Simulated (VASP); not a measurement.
# MnIr (P4/mmm) in VASP: notebook, part 2 of 2

VASP 6.6.1. Earlier steps stand in the parts before.

### 3 Single point, r2SCAN+U, collinear spin, antiferromagnetic start

POSCAR reads:

```
MnIr
1.0
    3.8900640000      0.0000000000      0.0000000000
    0.0000000000      3.8900640000      0.0000000000
    0.0000000000      0.0000000000      3.6761360000
Mn Ir
2 2
Direct
    0.0000000000      0.5000000000      0.5000000000
    0.5000000000      0.0000000000      0.5000000000
    0.0000000000      0.0000000000      0.0000000000
    0.5000000000      0.5000000000      0.0000000000
```

INCAR.step1 reads:

```
SYSTEM = MnIr
PREC = Accurate
ENCUT = 520
ISMEAR = -1
SIGMA = 0.0105
LREAL = .False.
LASPH = .True.
NELM = 150
ISPIN = 2
MAGMOM = -4.5 4.5 0 0
LMAXMIX = 4
LDAU = .True.
LDAUTYPE = 1
LDAUL = 2 -1
LDAUU = 7.79 0
LDAUJ = 0.51 0
NBANDS = 34
GGA = PE
ALGO = Normal
EDIFF = 1E-4
LWAVE = .True.
LCHARG = .False.
```

INCAR.step2 reads:

```
SYSTEM = MnIr
PREC = Accurate
ENCUT = 520
EDIFF = 1E-6
ISMEAR = -1
SIGMA = 0.0105
LREAL = .False.
LASPH = .True.
NELM = 150
ALGO = Normal
ISIF = 2
LWAVE = .False.
LCHARG = .False.
ISPIN = 2
MAGMOM = -4.5 4.5 0 0
LORBIT = 11
LMAXMIX = 4
LDAU = .True.
LDAUTYPE = 1
LDAUL = 2 -1
LDAUU = 7.79 0
LDAUJ = 0.51 0
LDAUPRINT = 1
METAGGA = R2SCAN
LMIXTAU = .True.
NBANDS = 34
ISTART = 1
```

KPOINTS reads:

```
regular mesh
0
Gamma
  5 5 5
  0 0 0
```

Potentials or basis: VASP PAW PBE potentials, release 64 (Mn_pv, Ir).

Command:

```sh
> cat potpaw_PBE.64/Mn_pv/POTCAR potpaw_PBE.64/Ir/POTCAR > POTCAR
> cp INCAR.step1 INCAR
> mpirun -np 1 vasp_std > vasp.out
> cp INCAR.step2 INCAR
> mpirun -np 1 vasp_std > vasp.out
```

OUTCAR:

```text
SYSTEM = MnIr
   PREC = Accurate
   ENCUT = 520
   EDIFF = 1E-6
   ISMEAR = -1
   LREAL = .False.
   LASPH = .True.
   NELM = 150
   ISIF = 2
   ISPIN = 2
   LORBIT = 11
   METAGGA = R2SCAN
   ISTART = 1

 ion  position               nearest neighbor table
   1  0.000  0.500  0.500-   3 2.68   4 2.68   3 2.68   4 2.68   3 2.68   3 2.68   4 2.68   4 2.68
                             2 2.75   2 2.75   2 2.75   2 2.75
   2  0.500  0.000  0.500-   3 2.68   4 2.68   3 2.68   4 2.68   4 2.68   4 2.68   3 2.68   3 2.68
                             1 2.75   1 2.75   1 2.75   1 2.75
   3  0.000  0.000  0.000-   1 2.68   2 2.68   1 2.68   2 2.68   1 2.68   1 2.68   2 2.68   2 2.68
                             4 2.75   4 2.75   4 2.75   4 2.75
   4  0.500  0.500  0.000-   1 2.68   2 2.68   1 2.68   2 2.68   2 2.68   2 2.68   1 2.68   1 2.68
                             3 2.75   3 2.75   3 2.75   3 2.75
[... 7 lines left out ...]
 A1 = (   3.8900640000,   0.0000000000,   0.0000000000)
 A2 = (   0.0000000000,   3.8900640000,   0.0000000000)
 A3 = (   0.0000000000,   0.0000000000,   3.6761360000)

Analysis of symmetry for initial positions (statically):
=====================================================================
 Subroutine PRICEL returns following result:

  LATTYP: Found a simple tetragonal cell.
 ALAT       =     2.7506906336
 C/A-ratio  =     1.3364410941
[... 12 lines left out ...]
 Subroutine GETGRP returns: Found 16 space group operations
 (whereof 16 operations were pure point group operations)
 out of a pool of 16 trial point group operations.

The static configuration has the point symmetry D_4h.

Analysis of symmetry for dynamics (positions and initial velocities):
=====================================================================
 Subroutine PRICEL returns following result:

  LATTYP: Found a simple tetragonal cell.
 ALAT       =     2.7506906336
 C/A-ratio  =     1.3364410941
[... 12 lines left out ...]
 Subroutine GETGRP returns: Found 16 space group operations
 (whereof 16 operations were pure point group operations)
 out of a pool of 16 trial point group operations.

The dynamic configuration has the point symmetry D_4h.

Analysis of structural, dynamic, and magnetic symmetry:
=====================================================================
 Subroutine PRICEL returns following result:

  LATTYP: Found a simple tetragonal cell.
 ALAT       =     2.7506906336
 C/A-ratio  =     1.3364410941
[... 12 lines left out ...]
 Subroutine GETGRP returns: Found 16 space group operations
 (whereof 16 operations were pure point group operations)
 out of a pool of 16 trial point group operations.

The overall configuration has the point symmetry D_4h.

 Subroutine INISYM returns: Found 16 space group operations
 (whereof 16 operations are pure point group operations),
 and found     2 'primitive' translations

----------------------------------------------------------------------------------------

                                     Primitive cell

  volume of cell :      27.8147

  direct lattice vectors                    reciprocal lattice vectors
     1.945032000 -1.945032000  0.000000000     0.257065179 -0.257065179  0.000000000
     1.945032000  1.945032000  0.000000000     0.257065179  0.257065179  0.000000000
[... 176 lines left out ...]

  o =  0.0351  v =  0.0000  0.0000  0.0000  0.0000  0.0000  0.0000 -0.0000 -1.0000  0.0000  0.0000      0.0000  0.0000  0.0000  0.0000  0.0000  0.0000  0.0000  0.0000  0.0000  0.0000
  o =  0.0382  v =  0.0000  0.0000  0.0000  0.0000  0.0000  1.0000  0.0000  0.0000  0.0000  0.0000      0.0000  0.0000  0.0000  0.0000  0.0000  0.0000  0.0000  0.0000  0.0000  0.0000
  o =  0.0496  v =  0.0000  0.0000  0.0000  0.0000  0.0000  0.0000  0.0000  0.0000  0.0000  1.0000      0.0000  0.0000  0.0000  0.0000  0.0000  0.0000  0.0000  0.0000  0.0000  0.0000
  o =  0.0633  v =  0.0000  0.0000  0.0000  0.0000  0.0000  0.0000 -1.0000 -0.0000  0.0070 -0.0000      0.0000  0.0000  0.0000  0.0000  0.0000  0.0000  0.0000  0.0000  0.0000  0.0000
  o =  0.0633  v =  0.0000  0.0000  0.0000  0.0000  0.0000  0.0000 -0.0070 -0.0000 -1.0000  0.0000      0.0000  0.0000  0.0000  0.0000  0.0000  0.0000  0.0000  0.0000  0.0000  0.0000
  o =  0.9256  v =  0.0000  0.1211  0.0000 -0.9926  0.0000  0.0000  0.0000  0.0000  0.0000  0.0000      0.0000  0.0000  0.0000  0.0000  0.0000  0.0000  0.0000  0.0000  0.0000  0.0000
  o =  0.9256  v =  0.0000 -0.9926 -0.0000 -0.1211  0.0000  0.0000  0.0000  0.0000  0.0000  0.0000      0.0000  0.0000  0.0000  0.0000  0.0000  0.0000  0.0000  0.0000  0.0000  0.0000
  o =  0.9304  v =  0.0000 -0.0000 -0.0000 -0.0000 -1.0000  0.0000  0.0000  0.0000  0.0000  0.0000      0.0000  0.0000  0.0000  0.0000  0.0000  0.0000  0.0000  0.0000  0.0000  0.0000
  o =  0.9409  v =  1.0000  0.0000  0.0000  0.0000  0.0000  0.0000  0.0000  0.0000  0.0000  0.0000      0.0000  0.0000  0.0000  0.0000  0.0000  0.0000  0.0000  0.0000  0.0000  0.0000
  o =  0.9504  v =  0.0000 -0.0000  1.0000  0.0000 -0.0000  0.0000  0.0000  0.0000  0.0000  0.0000      0.0000  0.0000  0.0000  0.0000  0.0000  0.0000  0.0000  0.0000  0.0000  0.0000

 number of electron      43.9999939 magnetization       0.0000000

 Free energy of the ion-electron system (eV)
  ---------------------------------------------------
  ext. energy  EPLUGINS =         0.00000000
  ---------------------------------------------------
  free energy    TOTEN  =      -130.11988546 eV

  energy without entropy =     -130.11807708  energy(sigma->0) =     -130.11898127

 E-fermi :   9.1256     XC(G=0): -14.3506

 val. band max:        9.1145463219   @ k =   0.4000   0.2000   0.2000
 cond. band min:       9.1642632704   @ k =   0.4000   0.4000   0.4000
 fundamental gap:      0.0497169485
 Fermi energy:         9.1256184706

 spin component 1

 k-point     1 :       0.0000    0.0000    0.0000
  band No.  band energies     occupation
      1     -43.6244      1.00000
      2     -43.6244      1.00000
      3     -43.5465      1.00000
      4     -37.4187      1.00000
      5     -37.4187      1.00000
      6     -37.3320      1.00000
[... 655 lines left out ...]
     33      18.6684      0.00000
     34      19.5662      0.00000
 Fermi energy:         9.1256184706

 spin component 2

 k-point     1 :       0.0000    0.0000    0.0000
  band No.  band energies     occupation
      1     -43.6244      1.00000
      2     -43.6244      1.00000
      3     -43.5465      1.00000
      4     -37.4187      1.00000
      5     -37.4187      1.00000
      6     -37.3320      1.00000
[... 655 lines left out ...]
     33      18.6684      0.00000
     34      19.5662      0.00000

------------------------ aborting loop because EDIFF is reached ----------------------------------------

  FORCE on cell =-STRESS in cart. coord.  units (eV):
  Direction    XX          YY          ZZ          XY          YZ          ZX
  --------------------------------------------------------------------------------------
  -------------------------------------------------------------------------------------
  Total        8.2065990      8.2065990      9.1182736      0.0000000      0.0000000      0.0000000
  in kB      236.3571424    236.3571424    262.6141608      0.0000000      0.0000000      0.0000000
  external PRESSURE =     245.1094819 kB  Pullay stress =       0.0000000 kB

 VOLUME and BASIS-vectors are now :
 -----------------------------------------------------------------------------
  energy-cutoff  :      520.00
  volume of cell :       55.63
      direct lattice vectors                 reciprocal lattice vectors
     3.890064000  0.000000000  0.000000000     0.257065179  0.000000000  0.000000000
     0.000000000  3.890064000  0.000000000     0.000000000  0.257065179  0.000000000
     0.000000000  0.000000000  3.676136000     0.000000000  0.000000000  0.272024756

 POSITION                                       TOTAL-FORCE (eV/Angst)
 -----------------------------------------------------------------------------------
      0.00000      1.94503      1.83807        -0.000000      0.000000     -0.000000
      1.94503      0.00000      1.83807         0.000000     -0.000000      0.000000
      0.00000      0.00000      0.00000        -0.000000     -0.000000      0.000000
      1.94503      1.94503      0.00000         0.000000      0.000000      0.000000
 -----------------------------------------------------------------------------------
    total drift:                                0.000000      0.000000     -0.000000

  FREE ENERGIE OF THE ION-ELECTRON SYSTEM (eV)
  ---------------------------------------------------
  free  energy   TOTEN  =      -130.1198854640 eV

  energy  without entropy=     -130.1180770815  energy(sigma->0) =     -130.11898127

 total charge

# of ion       s       p       d       tot
------------------------------------------
    1        0.375   6.324   4.901  11.600
    2        0.375   6.324   4.901  11.600
    3        0.724   0.580   7.223   8.527
    4        0.724   0.580   7.223   8.527
--------------------------------------------------
tot          2.198  13.808  24.248  40.255

 magnetization (x)

# of ion       s       p       d       tot
------------------------------------------
    1       -0.050  -0.079  -4.414  -4.543
    2        0.050   0.079   4.414   4.543
    3        0.000   0.000   0.000   0.000
    4        0.000   0.000   0.000   0.000
--------------------------------------------------
tot          0.000   0.000   0.000   0.000
```

Wall time 3.3 min (1 thread of Intel Xeon Platinum 8488C (Sapphire Rapids), shared host); peak memory 0.22 GiB.

Results:

```
Free energy                                           : -130.1199 eV
Pressure                                              : 24.5 GPa
Band gap on the k mesh                                : zero (filled and empty bands overlap)
Net moment                                            : 0.00 μB per cell
Site moments                                          : Mn -4.54, +4.54; Ir +0.00 μB
Valence electrons inside the program's atomic spheres : Mn 11.60; Ir 8.53
```

Stress tensor (GPa, compression positive):
```
23.64  0.00  0.00
 0.00 23.64  0.00
 0.00  0.00 26.26
```

Levels at points of the mesh, in eV from the Fermi level:
Spin up:
| k point | band 20 | band 21 | band 22 | band 23 | band 24 | band 25 |
| --- | --- | --- | --- | --- | --- | --- |
| (0.00, 0.00, 0.00) | -0.06 | 0.73 | 1.64 | 1.64 | 2.42 | 2.93 |
Spin down:
```csv
k point,band 19,band 20,band 21,band 22,band 23,band 24,band 25,band 26
"(0.00, 0.00, 0.00)",-0.06,-0.06,0.73,1.64,1.64,2.42,2.93,5.20
```

Eigenvalues of the final occupation matrices:
| site | spin | trace | eigenvalues |
| --- | --- | --- | --- |
| site 1 d | 1 | 0.25 | 0.04 0.04 0.05 0.06 0.06 |
| site 1 d | 2 | 4.67 | 0.93 0.93 0.93 0.94 0.95 |
| site 2 d | 1 | 4.67 | 0.93 0.93 0.93 0.94 0.95 |
| site 2 d | 2 | 0.25 | 0.04 0.04 0.05 0.06 0.06 |

Caveat: the cell stands under pressure; the PAW data sets were made with another functional, which shifts forces and pressure a little; spin-orbit coupling is left out, which moves the levels of the heavy elements; the U is typed as a test and isn't derived for this compound.

### 4 Single point, r2SCAN+U, collinear spin, antiferromagnetic start

POSCAR is that of step 3.

INCAR.step1: that of step 3 with these lines changed.

```diff
@@ -3,4 +3,4 @@
 ENCUT = 520
-ISMEAR = -1
-SIGMA = 0.0105
+ISMEAR = 0
+SIGMA = 0.1
 LREAL = .False.
```

INCAR.step2: that of step 3 with these lines changed.

```diff
@@ -4,4 +4,4 @@
 EDIFF = 1E-6
-ISMEAR = -1
-SIGMA = 0.0105
+ISMEAR = 0
+SIGMA = 0.1
 LREAL = .False.
```

KPOINTS reads:

```
regular mesh
0
Gamma
  8 8 8
  0 0 0
```

Command:

```sh
> cat potpaw_PBE.64/Mn_pv/POTCAR potpaw_PBE.64/Ir/POTCAR > POTCAR
> cp INCAR.step1 INCAR
> mpirun -np 1 vasp_std > vasp.out
> cp INCAR.step2 INCAR
> mpirun -np 1 vasp_std > vasp.out
```

Run time: 6.5 min. Hardware: 1 thread of AMD EPYC 9R45 (Zen 5), shared host; peak memory 0.31 GiB.

The run converged. Its results:

```
Free energy                                           : -130.1228 eV
Pressure                                              : 24.2 GPa
Band gap on the k mesh                                : zero (filled and empty bands overlap)
Net moment                                            : 0.00 μB per cell
Site moments                                          : Mn -4.54, +4.54; Ir +0.00 μB
Valence electrons inside the program's atomic spheres : Mn 11.60; Ir 8.52
```

Stress tensor (GPa, compression positive):
```
23.71  0.00  0.00
 0.00 23.71  0.00
 0.00  0.00 25.08
```

Levels at points of the mesh, in eV from the Fermi level:
Spin up:
| k point | band 20 | band 21 | band 22 | band 23 | band 24 | band 25 |
| --- | --- | --- | --- | --- | --- | --- |
| (0.00, 0.00, 0.00) | 0.02 | 0.81 | 1.71 | 1.71 | 2.51 | 3.00 |
| (0.50, 0.00, 0.00) | -2.23 | -1.65 | -1.45 | -0.43 | 3.98 | 4.38 |
| (0.50, 0.50, 0.00) | -1.52 | -1.52 | -0.43 | -0.04 | 3.80 | 3.80 |
| (0.00, 0.00, 0.50) | -0.95 | -0.39 | 0.73 | 2.52 | 2.92 | 3.10 |
| (0.50, 0.00, 0.50) | -2.05 | -1.32 | -1.08 | -0.10 | 0.57 | 2.09 |
| (0.50, 0.50, 0.50) | -0.68 | -0.36 | -0.10 | -0.10 | -0.05 | 0.36 |
Spin down:
```
           k point  band 19  band 20  band 21  band 22  band 23  band 24  band 25  band 26
(0.00, 0.00, 0.00)     0.02     0.02     0.81     1.71     1.71     2.51     3.00     5.24
(0.50, 0.00, 0.00)    -2.37    -2.23    -1.65    -1.45    -0.43     3.98     4.38     4.86
(0.50, 0.50, 0.00)    -1.61    -1.52    -1.52    -0.43    -0.04     3.80     3.80     4.06
(0.00, 0.00, 0.50)    -0.95    -0.95    -0.39     0.73     2.52     2.92     3.10     3.10
(0.50, 0.00, 0.50)    -2.08    -2.05    -1.32    -1.08    -0.10     0.57     2.09     4.83
(0.50, 0.50, 0.50)    -0.68    -0.68    -0.36    -0.10    -0.10    -0.05     0.36     4.20
```

Eigenvalues of the final occupation matrices:
| site | spin | trace | eigenvalues |
| --- | --- | --- | --- |
| site 1 d | 1 | 0.25 | 0.04 0.04 0.05 0.06 0.06 |
| site 1 d | 2 | 4.67 | 0.92 0.92 0.93 0.94 0.95 |
| site 2 d | 1 | 4.67 | 0.92 0.92 0.93 0.94 0.95 |
| site 2 d | 2 | 0.25 | 0.04 0.04 0.05 0.06 0.06 |

Caveat: the cell stands under pressure; the PAW data sets were made with another functional, which shifts forces and pressure a little; spin-orbit coupling is left out, which moves the levels of the heavy elements; the U is typed as a test and isn't derived for this compound. The state reached can hang on the start; a lower one may exist.
